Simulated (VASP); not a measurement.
**BaAs2Ru2: cell size and functional**

Which functional gives which lattice for BaAs2Ru2? The starting structure is a computed structure from the Materials Project. The first relaxation on each setting starts from this cell expanded by 3 % in volume.

Program: VASP 6.6.1. Level of theory: Kohn-Sham DFT with plane waves and PAW; PBEsol, LDA, PBE, PBEsol + D3(BJ), r2SCAN and r2SCAN + rVV10. Results are calculated unless marked as measured.

### 1. The starting structure

The structure is tetragonal, space group I4/mmm (No. 139). The conventional cell has a = 4.171 Å, b = 4.171 Å, c = 12.425 Å, α = 90.00°, β = 90.00°, γ = 90.00°. Ba has 8 As at 3.50 Å and 8 Ru at 3.74 Å nearest. Ru has 4 As at 2.42 Å and 4 Ru at 2.95 Å and 4 Ba at 3.74 Å nearest. As has 4 Ru at 2.42 Å and 4 Ba at 3.50 Å nearest. Farther neighbours are not listed.

Structure file:

```cif
data_structure
_symmetry_space_group_name_H-M 'I4/mmm'
_symmetry_Int_Tables_number 139
_cell_length_a 4.1712
_cell_length_b 4.1712
_cell_length_c 12.4249
_cell_angle_alpha 90.000
_cell_angle_beta 90.000
_cell_angle_gamma 90.000
_cell_volume 216.18
loop_
_atom_site_label
_atom_site_type_symbol
_atom_site_symmetry_multiplicity
_atom_site_Wyckoff_symbol
_atom_site_fract_x
_atom_site_fract_y
_atom_site_fract_z
_atom_site_occupancy
Ba1 Ba 2 a 0.00000 0.00000 0.00000 1
Ru1 Ru 4 d 0.50000 0.00000 0.25000 1
As1 As 4 e 0.00000 0.00000 0.34863 1
```

### 2. Relaxation with PBEsol

PBEsol restores the gradient expansion of exchange and is tuned for the cells of solids. This run starts from the cell of an earlier relaxation, which isn't shown; the restart sets up the plane waves anew.

INCAR

```
SYSTEM = BaAs2Ru2
PREC = Accurate
ENCUT = 450
EDIFF = 1E-06
NELM = 100
ISMEAR = 1
SIGMA = 0.15
LREAL = .FALSE.
ALGO = Normal
GGA = PS
NBANDS = 30
LASPH = .TRUE.
LORBIT = 11
LWAVE = .FALSE.
LCHARG = .FALSE.
KPAR = 8
IBRION = 2
NSW = 50
ISIF = 3
EDIFFG = -0.006
```

POSCAR

```
BaAs2Ru2
1.0
   -2.0743335593      2.0743335593      6.0631992995
    2.0743335593     -2.0743335593      6.0631992995
    2.0743335593      2.0743335593     -6.0631992995
Ba Ru As
1 2 2
Direct
    0.0000000000      0.0000000000      0.0000000000
    0.2500000000      0.7500000000      0.5000000000
    0.7500000000      0.2500000000      0.5000000000
    0.3513574040      0.3513574040      0.0000000000
    0.6486425960      0.6486425960      0.0000000000
```

KPOINTS

```
Automatic mesh
0
Gamma
10 10 10
0 0 0
```

The projector-augmented-wave data sets are Ba_sv, Ru_pv and As (PBE family, release 64).

Launch:

```bash
mpirun -np 8 vasp_std
```

Log:

```text
[banner, memory and clock lines left out]
running    8 mpi-ranks, on    1 nodes
 distrk:  each k-point on    1 cores,    8 groups
 distr:  one band on    1 cores,    1 groups

 POSCAR found type information on POSCAR BaRuAs
 POSCAR found :  3 types and       5 ions
|                                                                             |
|           W    W    AA    RRRRR   N    N  II  N    N   GGGG   !!!           |
|           W    W   A  A   R    R  NN   N  II  NN   N  G    G  !!!           |
|           W    W  A    A  R    R  N N  N  II  N N  N  G       !!!           |
|           W WW W  AAAAAA  RRRRR   N  N N  II  N  N N  G  GGG   !            |
|           WW  WW  A    A  R   R   N   NN  II  N   NN  G    G                |
|           W    W  A    A  R    R  N    N  II  N    N   GGGG   !!!           |
|                                                                             |
|     For optimal performance we recommend to set                             |
|       NCORE = 2 up to number-of-cores-per-socket                            |
|     NCORE specifies how many cores store one orbital (NPAR=cpu/NCORE).      |
|     This setting can greatly improve the performance of VASP for DFT.       |
|     The default, NCORE=1 might be grossly inefficient on modern             |
|     multi-core architectures or massively parallel machines. Do your        |
|     Unfortunately you need to use the default for GW and RPA                |
|     calculations (for HF NCORE is supported but not extensively tested      |
|     yet).                                                                   |
|                                                                             |

|                                                                             |
|               ----> ADVICE to this user running VASP <----                  |
|                                                                             |
|     You enforced a specific xc type in the INCAR file but a different       |
|     [... a line on the potential file left out ...]
|     I HOPE YOU KNOW WHAT YOU ARE DOING!                                     |
|                                                                             |

 LDA part: xc-table for (Slater+PW92), standard interpolation
 POSCAR, INCAR and KPOINTS ok, starting setup
 FFT: planning ... GRIDC
 FFT: planning ... GRID_SOFT
 FFT: planning ... GRID
 WAVECAR not read
 entering main loop
       N       E                     dE             d eps       ncg     rms          rms(c)
DAV:   1     0.381976131545E+03    0.38198E+03   -0.24225E+04  6752   0.137E+03
DAV:   2    -0.171539333168E+02   -0.39913E+03   -0.38202E+03  7112   0.369E+02
DAV:   3    -0.368233861064E+02   -0.19669E+02   -0.19056E+02  8132   0.745E+01
DAV:   4    -0.372619532397E+02   -0.43857E+00   -0.43699E+00  7866   0.964E+00
DAV:   5    -0.372747781687E+02   -0.12825E-01   -0.12822E-01  8296   0.145E+00    0.190E+01
DAV:   6    -0.365347556600E+02    0.74002E+00   -0.78424E+00  7010   0.185E+01    0.553E+00
DAV:   7    -0.361755562913E+02    0.35920E+00   -0.22485E+00  6930   0.105E+01    0.548E+00
DAV:   8    -0.360815894129E+02    0.93967E-01   -0.32248E-01  7136   0.384E+00    0.940E-01
DAV:   9    -0.360790681418E+02    0.25213E-02   -0.34712E-02  7718   0.993E-01    0.219E-01
DAV:  10    -0.360786742443E+02    0.39390E-03   -0.37075E-03  7210   0.417E-01    0.547E-02
DAV:  11    -0.360786942523E+02   -0.20008E-04   -0.19302E-04  7384   0.797E-02    0.293E-02
DAV:  12    -0.360787017540E+02   -0.75017E-05   -0.34952E-05  7324   0.321E-02    0.163E-02
DAV:  13    -0.360786995032E+02    0.22508E-05   -0.84894E-06  6380   0.202E-02    0.265E-03
DAV:  14    -0.360786993376E+02    0.16562E-06   -0.13191E-06  4712   0.567E-03
   1 F= -.36078699E+02 E0= -.36079282E+02  d E =-.360787E+02
 curvature:   0.00 expect dE= 0.000E+00 dE for cont linesearch  0.000E+00
 trial: gam= 0.00000 g(F)=  0.317E-05 g(S)=  0.654E-05 ort = 0.000E+00 (trialstep = 0.100E+01)
 search vector abs. value=  0.972E-05
 reached required accuracy - stopping structural energy minimisation
```

It took 43 s on 8 MPI ranks of AMD EPYC 9R45, shared host; peak memory 3.9 GiB.

Lines that name or quote the potential files are left out of all logs, and their timing lines are given in words.

OUTCAR, selected parts (step 2):

```text
ion  position               nearest neighbor table
   1  0.000  0.000  0.000-   5 3.44   5 3.44   5 3.44   4 3.44   5 3.44   4 3.44   4 3.44   4 3.44
                             2 3.67   3 3.67   3 3.67   2 3.67   3 3.67   2 3.67   2 3.67   3 3.67
   2  0.250  0.750  0.500-   5 2.41   4 2.41   4 2.41   5 2.41   3 2.93   3 2.93   3 2.93   3 2.93
                             1 3.67   1 3.67   1 3.67   1 3.67
   3  0.750  0.250  0.500-   5 2.41   4 2.41   4 2.41   5 2.41   2 2.93   2 2.93   2 2.93   2 2.93
                             1 3.67   1 3.67   1 3.67   1 3.67
   4  0.351  0.351  0.000-   2 2.41   3 2.41   2 2.41   3 2.41   1 3.44   1 3.44   1 3.44   1 3.44

  LATTYP: Found a body centered tetragonal cell.
 ALAT       =     4.1486671186
 C/A-ratio  =     2.9229625449

 Subroutine GETGRP returns: Found 16 space group operations
 (whereof 16 operations were pure point group operations)

The static configuration has the point symmetry D_4h.

 Found    102 irreducible k-points:

   k-points           NKPTS =    102   k-points in BZ     NKDIM =    102   number of bands    NBANDS=     30

   dimension x,y,z NGX =    48 NGY =   48 NGZ =   48
   dimension x,y,z NGXF=    96 NGYF=   96 NGZF=   96

   ENCUT  =  450.0 eV  33.07 Ry    5.75 a.u.  11.65 11.65 11.65*2*pi/ulx,y,z

   NELECT =      48.0000    total number of electrons

 k-points in reciprocal lattice and weights: Automatic mesh
   0.00000000  0.00000000  0.00000000       0.001
   0.10000000  0.00000000  0.00000000       0.008
   0.20000000  0.00000000  0.00000000       0.008
   0.30000000  0.00000000  0.00000000       0.008
   0.40000000  0.00000000 -0.00000000       0.008
   0.50000000 -0.00000000  0.00000000       0.004
   0.10000000  0.10000000  0.00000000       0.008
   0.20000000  0.10000000  0.00000000       0.016
   0.30000000  0.10000000 -0.00000000       0.016
[...]
-0.40000000 -0.40000000  0.40000000       0.002
   0.50000000  0.50000000  0.50000000       0.001

 average (electrostatic) potential at core
       1 -33.2433       2 -72.4705       3 -72.4705       4 -47.8134       5 -47.8134

 E-fermi :   6.6359

 k-point     1 :       0.0000    0.0000    0.0000
  band No.  band energies     occupation
    ...
     20       5.4920      2.00000
     21       5.6087      2.00000
     22       6.4410      2.06939
     23       6.5046      2.01364
     24       6.5046      2.01364
     25       6.9723     -0.00675
     26       7.8525     -0.00000
     27       9.0407     -0.00000
     28       9.8263      0.00000
     29       9.8263      0.00000
    ...

 k-point     2 :       0.1000    0.0000    0.0000
  band No.  band energies     occupation
    ...
     20       5.4285      2.00000
     21       5.6469      2.00000
     22       6.3141      2.00972
     23       6.3966      2.04661
     24       6.3992      2.04817
     25       7.0480     -0.00071
     26       7.8803     -0.00000
     27       9.0280     -0.00000
     28       9.4768     -0.00000
     29       9.9035      0.00000
    ...

 k-point     3 :       0.2000    0.0000    0.0000
  band No.  band energies     occupation
    ...
     20       5.2828      2.00000
     21       5.7150      2.00000
     22       5.9638      2.00000
     23       6.0914      2.00000
     24       6.1376      2.00003
     25       7.1052     -0.00009
     26       7.9912     -0.00000
     27       8.9480     -0.00000
     28       9.2048     -0.00000
     29      10.0890      0.00000
    ...

  Total        0.0080987      0.0080987     -0.0233865      0.0000000      0.0000000      0.0000000
  in kB        0.1243385      0.1243385     -0.3590509      0.0000000      0.0000000      0.0000000
  external PRESSURE =      -0.0367913 kB  Pullay stress =       0.0000000 kB

  energy-cutoff  :      450.00
  volume of cell :      104.36
      direct lattice vectors                 reciprocal lattice vectors
    -2.074333559  2.074333559  6.063199299     0.000000000  0.241041272  0.082464715
     2.074333559 -2.074333559  6.063199299     0.241041272  0.000000000  0.082464715
     2.074333559  2.074333559 -6.063199299     0.241041272  0.241041272  0.000000000

 POSITION                                       TOTAL-FORCE (eV/Angst)
 -----------------------------------------------------------------------------------
      0.00000      0.00000      0.00000         0.000000      0.000000      0.000000
      2.07433     -0.00000      3.03160         0.000000      0.000000      0.000000
     -0.00000      2.07433      3.03160         0.000000      0.000000      0.000000
      0.00000      0.00000      4.26070        -0.000000     -0.000000      0.005735
      0.00000      0.00000      7.86570         0.000000      0.000000     -0.005735
 -----------------------------------------------------------------------------------
    total drift:                                0.000000     -0.000000      0.000000

  FREE ENERGIE OF THE ION-ELECTRON SYSTEM (eV)
  ---------------------------------------------------
  free  energy   TOTEN  =       -36.0786993376 eV

  energy  without entropy=      -36.0804461250  energy(sigma->0) =      -36.07928160

 reached required accuracy - stopping structural energy minimisation

 total charge
# of ion       s       p       d       tot
------------------------------------------
    1        2.004   5.581   0.352   7.937
    2        0.318   6.242   6.205  12.764
    3        0.318   6.242   6.205  12.764
    4        1.210   1.557   0.103   2.870
    5        1.210   1.557   0.103   2.870
--------------------------------------------------
tot          5.059  21.179  12.968  39.206

[... 3 further parts left out ...]
```

CONTCAR:

```
BaAs2Ru2
   1.00000000000000
    -2.0743335592999999    2.0743335592999999    6.0631992994999999
     2.0743335592999999   -2.0743335592999999    6.0631992994999999
     2.0743335592999999    2.0743335592999999   -6.0631992994999999
  Ba              Ru              As
     1     2     2
Direct
     0.0000000000000000    0.0000000000000000    0.0000000000000000
     0.2500000000000000    0.7500000000000000    0.5000000000000000
     0.7500000000000000    0.2500000000000000    0.5000000000000000
     0.3513574039999980    0.3513574039999980    0.0000000000000000
     0.6486425960000020    0.6486425960000020    0.0000000000000000
```

The PAW data sets were made with PBE, which is usual practice but a small mismatch for other functionals. The run keeps the 16 symmetry operations of its start, so it cannot find a distortion of lower symmetry.

With PBEsol the relaxed cell holds 20.871 Å³ an atom, -3.45 % against the starting cell, with a = 4.149 Å and c = 12.126 Å.

### 3. Relaxation with LDA

LDA, the lowest rung, knows the local density alone. This run starts from the cell of an earlier relaxation, which isn't shown; the restart sets up the plane waves anew.

INCAR, as its differences from that of step 2:

```diff
@@ -9,3 +9,3 @@
 ALGO = Normal
-GGA = PS
+GGA = CA
 NBANDS = 30
```

POSCAR

```
BaAs2Ru2
1.0
   -2.0618170008      2.0618170008      5.9995632088
    2.0618170008     -2.0618170008      5.9995632088
    2.0618170008      2.0618170008     -5.9995632088
Ba Ru As
1 2 2
Direct
    0.0000000000      0.0000000000      0.0000000000
    0.2500000000      0.7500000000      0.5000000000
    0.7500000000      0.2500000000      0.5000000000
    0.3518128804      0.3518128804      0.0000000000
    0.6481871196      0.6481871196      0.0000000000
```

KPOINTS is that of step 2.

PAW data sets: Ba_sv, Ru_pv and As (LDA family, release 64).

Launch:

```bash
mpirun -np 8 vasp_std
```

Log:

```text
[banner, memory and clock lines left out]
running    8 mpi-ranks, on    1 nodes
[...]
[... a notice as in an earlier step ...]

 LDA part: xc-table for (Slater(with rela. corr.)+CA(PZ))
 , standard interpolation
 POSCAR, INCAR and KPOINTS ok, starting setup
[...]
entering main loop
       N       E                     dE             d eps       ncg     rms          rms(c)
DAV:   1     0.387820480545E+03    0.38782E+03   -0.24252E+04  6616   0.138E+03
DAV:   2    -0.187185365414E+02   -0.40654E+03   -0.38932E+03  7036   0.375E+02
DAV:   3    -0.385292649119E+02   -0.19811E+02   -0.19199E+02  8186   0.761E+01
DAV:   4    -0.389756873044E+02   -0.44642E+00   -0.44515E+00  8024   0.977E+00
[...]
DAV:  11    -0.378918979522E+02    0.28841E-05   -0.18554E-04  7262   0.795E-02    0.349E-02
DAV:  12    -0.378919000885E+02   -0.21363E-05   -0.16816E-05  7522   0.217E-02    0.120E-02
DAV:  13    -0.378918992499E+02    0.83867E-06   -0.45268E-06  6328   0.141E-02
   1 F= -.37891899E+02 E0= -.37892444E+02  d E =-.378919E+02
[... from here on, the cycles between the ionic steps are left out ...]
   2 F= -.37891902E+02 E0= -.37892447E+02  d E =-.265874E-05
   3 F= -.37891908E+02 E0= -.37892453E+02  d E =-.876994E-05
   4 F= -.37891916E+02 E0= -.37892463E+02  d E =-.763582E-05
 trial-energy change:   -0.000008  1 .order   -0.000009   -0.000011   -0.000007
 step:   2.4200(harm=  2.4200)  dis= 0.00131  next Energy=   -37.891923 (dE=-0.151E-04)
 reached required accuracy - stopping structural energy minimisation
```

It took 87 s on 8 MPI ranks; peak memory 3.5 GiB; 11 min of CPU time.

OUTCAR, selected parts (step 3):

```text
  Total       -0.0059681     -0.0059681     -0.0178379      0.0000000      0.0000000      0.0000000
  in kB       -0.0937891     -0.0937891     -0.2803228      0.0000000      0.0000000      0.0000000
  external PRESSURE =      -0.1559670 kB  Pullay stress =       0.0000000 kB

 POSITION                                       TOTAL-FORCE (eV/Angst)
 -----------------------------------------------------------------------------------
      2.06154      2.06154      5.99729         0.000000      0.000000     -0.000000
      2.06154      0.00000      2.99865         0.000000      0.000000     -0.000000
      0.00000      2.06154      2.99865         0.000000      0.000000      0.000000
      0.00000      0.00000      4.22046        -0.000000     -0.000000      0.003901
      0.00000      0.00000      7.77412        -0.000000     -0.000000     -0.003901
 -----------------------------------------------------------------------------------
    total drift:                               -0.000000     -0.000000      0.000000

  FREE ENERGIE OF THE ION-ELECTRON SYSTEM (eV)
  ---------------------------------------------------
  free  energy   TOTEN  =       -37.8919156556 eV

  energy  without entropy=      -37.8935591023  energy(sigma->0) =      -37.89246347

[... 2 parts as in an earlier step ...]

[... 2 further parts left out ...]
[key lines of the parts left out:]
E-fermi :   6.8916
```

With LDA the relaxed cell holds 20.390 Å³ an atom, -5.68 % against the starting cell, with a = 4.123 Å and c = 11.995 Å. That is -2.30 % from PBEsol.

### 4. Relaxation with PBE

PBE, the usual starting point, adds the gradient of the density. This run starts from the cell of an earlier relaxation, which isn't shown; the restart sets up the plane waves anew.

INCAR, as its differences from that of step 3:

```diff
@@ -9,3 +9,3 @@
 ALGO = Normal
-GGA = CA
+GGA = PE
 NBANDS = 30
```

POSCAR

```
BaAs2Ru2
1.0
   -2.0995439899      2.0995439899      6.1941938351
    2.0995439899     -2.0995439899      6.1941938351
    2.0995439899      2.0995439899     -6.1941938351
Ba Ru As
1 2 2
Direct
    0.0000000000      0.0000000000      0.0000000000
    0.2500000000      0.7500000000      0.5000000000
    0.7500000000      0.2500000000      0.5000000000
    0.3500120101      0.3500120101      0.0000000000
    0.6499879899      0.6499879899      0.0000000000
```

KPOINTS is that of step 3.

PAW data sets: Ba_sv, Ru_pv and As (PBE family, release 64).

Launch:

```bash
mpirun -np 8 vasp_std
```

Log:

```text
[banner, memory and clock lines left out]
running    8 mpi-ranks, on    1 nodes
[...]
[... a notice as in an earlier step ...]

 LDA part: xc-table for (Slater+PW92), standard interpolation
 POSCAR, INCAR and KPOINTS ok, starting setup
[...]
entering main loop
       N       E                     dE             d eps       ncg     rms          rms(c)
DAV:   1     0.377247798227E+03    0.37725E+03   -0.24269E+04  6848   0.136E+03
DAV:   2    -0.139453428608E+02   -0.39119E+03   -0.37426E+03  7128   0.364E+02
DAV:   3    -0.335872919122E+02   -0.19642E+02   -0.19023E+02  8210   0.735E+01
DAV:   4    -0.340206396075E+02   -0.43335E+00   -0.43182E+00  7906   0.942E+00
[...]
DAV:  11    -0.330752268564E+02   -0.58405E-04   -0.20606E-04  7238   0.851E-02    0.332E-02
DAV:  12    -0.330752436907E+02   -0.16834E-04   -0.53167E-05  7794   0.356E-02    0.130E-02
DAV:  13    -0.330752430508E+02    0.63993E-06   -0.71249E-06  6560   0.166E-02
   1 F= -.33075243E+02 E0= -.33075687E+02  d E =-.330752E+02
[...]
reached required accuracy - stopping structural energy minimisation
```

Elapsed: 43 s, on 8 MPI ranks; peak memory 4 GiB.

Parts of OUTCAR (step 4):

```text
  Total       -0.0172996     -0.0172996     -0.0157228      0.0000000     -0.0000000      0.0000000
  in kB       -0.2537765     -0.2537765     -0.2306457      0.0000000     -0.0000000      0.0000000
  external PRESSURE =      -0.2460662 kB  Pullay stress =       0.0000000 kB

 POSITION                                       TOTAL-FORCE (eV/Angst)
 -----------------------------------------------------------------------------------
      0.00000      0.00000      0.00000         0.000000      0.000000      0.000000
      2.09954      0.00000      3.09710         0.000000      0.000000      0.000000
      0.00000      2.09954      3.09710         0.000000      0.000000      0.000000
      0.00000      0.00000      4.33608        -0.000000     -0.000000      0.002714
      0.00000      0.00000      8.05230        -0.000000     -0.000000     -0.002714
 -----------------------------------------------------------------------------------
    total drift:                                0.000000     -0.000000      0.000000

  FREE ENERGIE OF THE ION-ELECTRON SYSTEM (eV)
  ---------------------------------------------------
  free  energy   TOTEN  =       -33.0752430508 eV

  energy  without entropy=      -33.0765752429  energy(sigma->0) =      -33.07568711

[... 2 parts as in an earlier step ...]

[... 2 further parts left out ...]
[key lines of the parts left out:]
E-fermi :   6.3530
```

With PBE the relaxed cell holds 21.844 Å³ an atom, +1.04 % against the starting cell, with a = 4.199 Å and c = 12.388 Å. That is +4.66 % from PBEsol.

(Continued in part 2 of 2.)

[Lines on the potential files, build, host, timing and source positions are cut from VASP's logs without a mark.]

[Logs are printed without paths, hosts, clocks, repeated set-up lines and the standing remarks that a program may print on its own settings, such as how far it seeks lower states.]

[Hosts, paths, dates, database ids (printed as entryN), source tags and the programs' standing remarks are cut or masked in the printed files.]
